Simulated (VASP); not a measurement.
# Ca9Mg7 (a cell with a defect) in VASP: single point with PBEsol

Aim: the single point of Ca9Mg7 (a cell with a defect) with PBEsol.

Everything below comes from runs of VASP 6.6.1. Logs are shortened: lines on timing, memory, paths and dates and some standing lists are left out, and cuts for length are marked.

**1. The cell of the first run**

The cell holds a defect, 16 atoms: a = 7.932 Å, b = 7.932 Å, c = 7.932 Å, α = 90.00°, β = 90.00°, γ = 90.00°.

**2. Single point, PBEsol**

Contents of INCAR:

```
SYSTEM = Ca9Mg7
PREC = Accurate ; ENCUT = 520
EDIFF = 1E-6 ; ISMEAR = 1
SIGMA = 0.00813 ; LREAL = .False.
LASPH = .True. ; NELM = 120
ALGO = Normal ; ISIF = 2
LWAVE = .False. ; LCHARG = .False.
GGA = PS ; NBANDS = 66
GGA_COMPAT = .False.
```

Contents of KPOINTS:

```
regular mesh
0
Gamma
  2 2 2
  0 0 0
```

Contents of POSCAR:

```
Ca9Mg7
1.0
    7.9322760000      0.0000000000      0.0000000000
    0.0000000000      7.9322760000      0.0000000000
    0.0000000000      0.0000000000      7.9322760000
Ca Mg
9 7
Direct
    0.0000000000      0.0000000000      0.0000000000
    0.2500000000      0.2500000000      0.2500000000
    0.0000000000      0.0000000000      0.5000000000
    0.0000000000      0.5000000000      0.0000000000
    0.0000000000      0.5000000000      0.5000000000
    0.5000000000      0.0000000000      0.0000000000
    0.5000000000      0.0000000000      0.5000000000
    0.5000000000      0.5000000000      0.0000000000
    0.5000000000      0.5000000000      0.5000000000
    0.2500000000      0.2500000000      0.7500000000
    0.2500000000      0.7500000000      0.2500000000
    0.2500000000      0.7500000000      0.7500000000
    0.7500000000      0.2500000000      0.2500000000
    0.7500000000      0.2500000000      0.7500000000
    0.7500000000      0.7500000000      0.2500000000
    0.7500000000      0.7500000000      0.7500000000
```

Potentials or basis: VASP PAW PBE potentials, release 64 (Ca_sv, Mg).

Run with:

```sh
$ cat potpaw_PBE.64/Ca_sv/POTCAR potpaw_PBE.64/Mg/POTCAR > POTCAR
$ mpirun -np 1 vasp_std > vasp.out
```

OUTCAR:

```text
SYSTEM = Ca9Mg7
   PREC = Accurate
   ENCUT = 520
   EDIFF = 1E-6
   ISMEAR = 1
   LREAL = .False.
   LASPH = .True.
   NELM = 120
   ISIF = 2
   GGA = PS

 ion  position               nearest neighbor table
   1  0.000  0.000  0.000-
   2  0.250  0.250  0.250-
   3  0.000  0.000  0.500-
   4  0.000  0.500  0.000-
   5  0.000  0.500  0.500-
   6  0.500  0.000  0.000-
[... 8 lines left out ...]
  15  0.750  0.750  0.250-
  16  0.750  0.750  0.750-

  LATTYP: Found a simple cubic cell.
 ALAT       =     7.9322760000

  Lattice vectors:

 A1 = (   7.9322760000,   0.0000000000,   0.0000000000)
 A2 = (   0.0000000000,   7.9322760000,   0.0000000000)
 A3 = (   0.0000000000,   0.0000000000,   7.9322760000)

Analysis of symmetry for initial positions (statically):
=====================================================================
 Subroutine PRICEL returns:
 Original cell was already a primitive cell.

 Routine SETGRP: Setting up the symmetry group for a
 simple cubic supercell.

 Subroutine GETGRP returns: Found 48 space group operations
 (whereof  6 operations were pure point group operations)
 out of a pool of 48 trial point group operations.

The static configuration has the point symmetry C_3v.
 The point group associated with its full space group is O_h .

Analysis of symmetry for dynamics (positions and initial velocities):
=====================================================================
 Subroutine PRICEL returns:
 Original cell was already a primitive cell.

 Routine SETGRP: Setting up the symmetry group for a
 simple cubic supercell.

 Subroutine GETGRP returns: Found 48 space group operations
 (whereof  6 operations were pure point group operations)
 out of a pool of 48 trial point group operations.

The dynamic configuration has the point symmetry C_3v.
 The point group associated with its full space group is O_h .

 Subroutine INISYM returns: Found 48 space group operations
 (whereof  6 operations are pure point group operations),
 and found     1 'primitive' translations

----------------------------------------------------------------------------------------

[... 99 lines left out ...]
   EDIFF  = 0.1E-05   stopping-criterion for ELM
   LREAL  =      F    real-space projection
   EDIFFG = 0.1E-04   stopping-criterion for IOM
   NSW    =      0    number of steps for IOM
   IBRION =     -1    ionic relax: 0-MD 1-quasi-New 2-CG
   NFREE  =      0    steps in history (QN), initial steepest desc. (CG)
   ISIF   =      2    stress and relaxation
   ISYM   =      2    0-nonsym 1-usesym 2-fastsym
   POTIM  = 0.5000    time-step for ionic-motion
   TEBEG  =    0.0;   TEEND  =   0.0 temperature during run
   PSTRESS=    0.0 pullay stress
   NELECT =     104.0000    total number of electrons
   NUPDOWN=      -1.0000    fix difference up-down
   EMIN   =  10.00;   EMAX   =-10.00  energy-range for DOS
   EFERMI =   0.00;   METHOD = LEGACY
   ISMEAR =     1;   SIGMA  =   0.01  broadening in eV -4-tet -1-fermi 0-gaus
   EFERMI_NEDOS =   21; number of points for ismear=-14 and -15
   IALGO  =     38    algorithm
   IMIX   =      4    mixing-type and parameters
     AMIX     =   0.40;   BMIX     =  1.00
     AMIX_MAG =   1.60;   BMIX_MAG =  1.00
  volume/ion in A,a.u.               =      31.19       210.51
  Fermi-wavevector in a.u.,A,eV,Ry     =   0.970558  1.834089 12.816453  0.941983
  Thomas-Fermi vector in A             =   2.100703
   LORBIT       =      0    0 simple, 1 ext, 2 COOP (PROOUT), +10 PAW based schemes
   GGA     = PS    functional components
   LHFCALC =     F    Hartree Fock is set to
   AEXX    =    0.0000 exact exchange contribution
   IVDW    =     0    specifies the selected vdW correction
   LEPSILON=     F    determine dielectric tensor
   LRPA    =     F    only Hartree local field effects (RPA)
 non-spin polarized calculation
 Methfessel and Paxton  Order N= 1 SIGMA  =   0.01
  energy-cutoff  :      520.00
  volume of cell :      499.11
 maximum number of plane-waves:     13512
 NGX is ok and might be reduce to    60
   NGX = 29   NGY = 29   NGZ = 29

 number of electron     103.9999957 magnetization

 Free energy of the ion-electron system (eV)
  ---------------------------------------------------
  ext. energy  EPLUGINS =         0.00000000
  ---------------------------------------------------
  free energy    TOTEN  =       -31.53636283 eV

  energy without entropy =      -31.53665641  energy(sigma->0) =      -31.53646069

 E-fermi :   2.3364     XC(G=0):  -8.3078

 val. band max:        2.3300487372   @ k =   0.5000   0.5000   0.0000
 cond. band min:       2.3961190796   @ k =   0.5000   0.5000   0.0000
 fundamental gap:      0.0660703424
 Fermi energy:         2.3363975056

 k-point     1 :       0.0000    0.0000    0.0000
  band No.  band energies     occupation
      1     -39.0270      2.00000
      2     -39.0216      2.00000
      3     -39.0216      2.00000
      4     -39.0216      2.00000
      5     -39.0175      2.00000
      6     -39.0175      2.00000
[... 257 lines left out ...]
     63       3.1908      0.00000
     64       3.5092      0.00000
 [bands above 64 left out]

------------------------ aborting loop because EDIFF is reached ----------------------------------------

  FORCE on cell =-STRESS in cart. coord.  units (eV):
  Direction    XX          YY          ZZ          XY          YZ          ZX
  --------------------------------------------------------------------------------------
  -------------------------------------------------------------------------------------
  Total        0.7145006      0.7145006      0.7145006      0.0000000     -0.0000000      0.0000000
  in kB        2.2936107      2.2936107      2.2936107      0.0000000     -0.0000000      0.0000000
  external PRESSURE =       2.2936107 kB  Pullay stress =       0.0000000 kB

 VOLUME and BASIS-vectors are now :
 -----------------------------------------------------------------------------
  energy-cutoff  :      520.00
  volume of cell :      499.11
      direct lattice vectors                 reciprocal lattice vectors
     7.932276000  0.000000000  0.000000000     0.126067222  0.000000000  0.000000000
     0.000000000  7.932276000  0.000000000     0.000000000  0.126067222  0.000000000
     0.000000000  0.000000000  7.932276000     0.000000000  0.000000000  0.126067222

 POSITION                                       TOTAL-FORCE (eV/Angst)
 -----------------------------------------------------------------------------------
      0.00000      0.00000      0.00000        -0.088207     -0.088207     -0.088207
      1.98307      1.98307      1.98307        -0.000000     -0.000000      0.000000
      0.00000      0.00000      3.96614        -0.088207     -0.088207      0.088207
      0.00000      3.96614      0.00000        -0.088207      0.088207     -0.088207
      0.00000      3.96614      3.96614        -0.088207      0.088207      0.088207
      3.96614      0.00000      0.00000         0.088207     -0.088207     -0.088207
[... 8 lines left out ...]
      5.94921      5.94921      1.98307        -0.000000     -0.000000      0.000000
      5.94921      5.94921      5.94921        -0.000000     -0.000000      0.000000
 -----------------------------------------------------------------------------------
    total drift:                                0.000000     -0.000000     -0.000000

  FREE ENERGIE OF THE ION-ELECTRON SYSTEM (eV)
  ---------------------------------------------------
  free  energy   TOTEN  =       -31.5363628251 eV

  energy  without entropy=      -31.5366564087  energy(sigma->0) =      -31.53646069
```

stdout:

```text
POSCAR found type information on POSCAR CaMg
 POSCAR found :  2 types and      16 ions
 scaLAPACK will be used
 -----------------------------------------------------------------------------
|                                                                             |
|                                                                             |
|     You enforced a specific xc type in the INCAR file but a different       |
|     I HOPE YOU KNOW WHAT YOU ARE DOING!                                     |
|                                                                             |
 -----------------------------------------------------------------------------

 LDA part: xc-table for (Slater+PW92), standard interpolation
 POSCAR, INCAR and KPOINTS ok, starting setup
 FFT: planning ... GRIDC
 FFT: planning ... GRID_SOFT
 FFT: planning ... GRID
 WAVECAR not read
 entering main loop
```

Run time: 2 min. Hardware: 1 thread of Intel Xeon 6975P-C (Granite Rapids), shared host; peak memory 0.49 GiB.

Results:

- Free energy: -31.5364 eV
- Pressure: 0.2 GPa
- Largest force: 0.153 eV/Å
- Band gap on the k mesh: zero (bands 52 and 53 overlap by 0.40 eV)

Forces on the atoms (eV/Å):
```
Ca  -0.088 -0.088 -0.088
Ca   0.000  0.000  0.000
Ca  -0.088 -0.088  0.088
Ca  -0.088  0.088 -0.088
Ca  -0.088  0.088  0.088
Ca   0.088 -0.088 -0.088
Ca   0.088 -0.088  0.088
Ca   0.088  0.088 -0.088
Ca   0.088  0.088  0.088
Mg   0.000  0.000  0.000
Mg   0.000  0.000  0.000
Mg   0.000  0.000  0.000
Mg   0.000  0.000  0.000
Mg   0.000  0.000  0.000
Mg   0.000  0.000  0.000
Mg   0.000  0.000  0.000
```

Levels at points of the mesh, in eV from the Fermi level:
| k point | band 50 | band 51 | band 52 | band 53 | band 54 | band 55 |
| --- | --- | --- | --- | --- | --- | --- |
| (0.00, 0.00, 0.00) | -0.43 | -0.43 | -0.43 | -0.03 | -0.03 | -0.03 |
| (0.50, 0.00, 0.00) | -0.47 | -0.29 | -0.24 | -0.12 | -0.12 | 0.57 |
| (0.50, 0.50, 0.00) | -0.01 | 0.06 | 0.06 | 0.06 | 0.16 | 0.28 |
| (0.50, 0.50, 0.50) | 0.21 | 0.21 | 0.28 | 0.28 | 0.28 | 0.33 |

Caveat: the k points lie up to 0.40 Å⁻¹ apart; the PAW data sets were made with another functional, which shifts forces and pressure a little.

The gap in the log of VASP goes by the Fermi energy; the results here count the filled bands.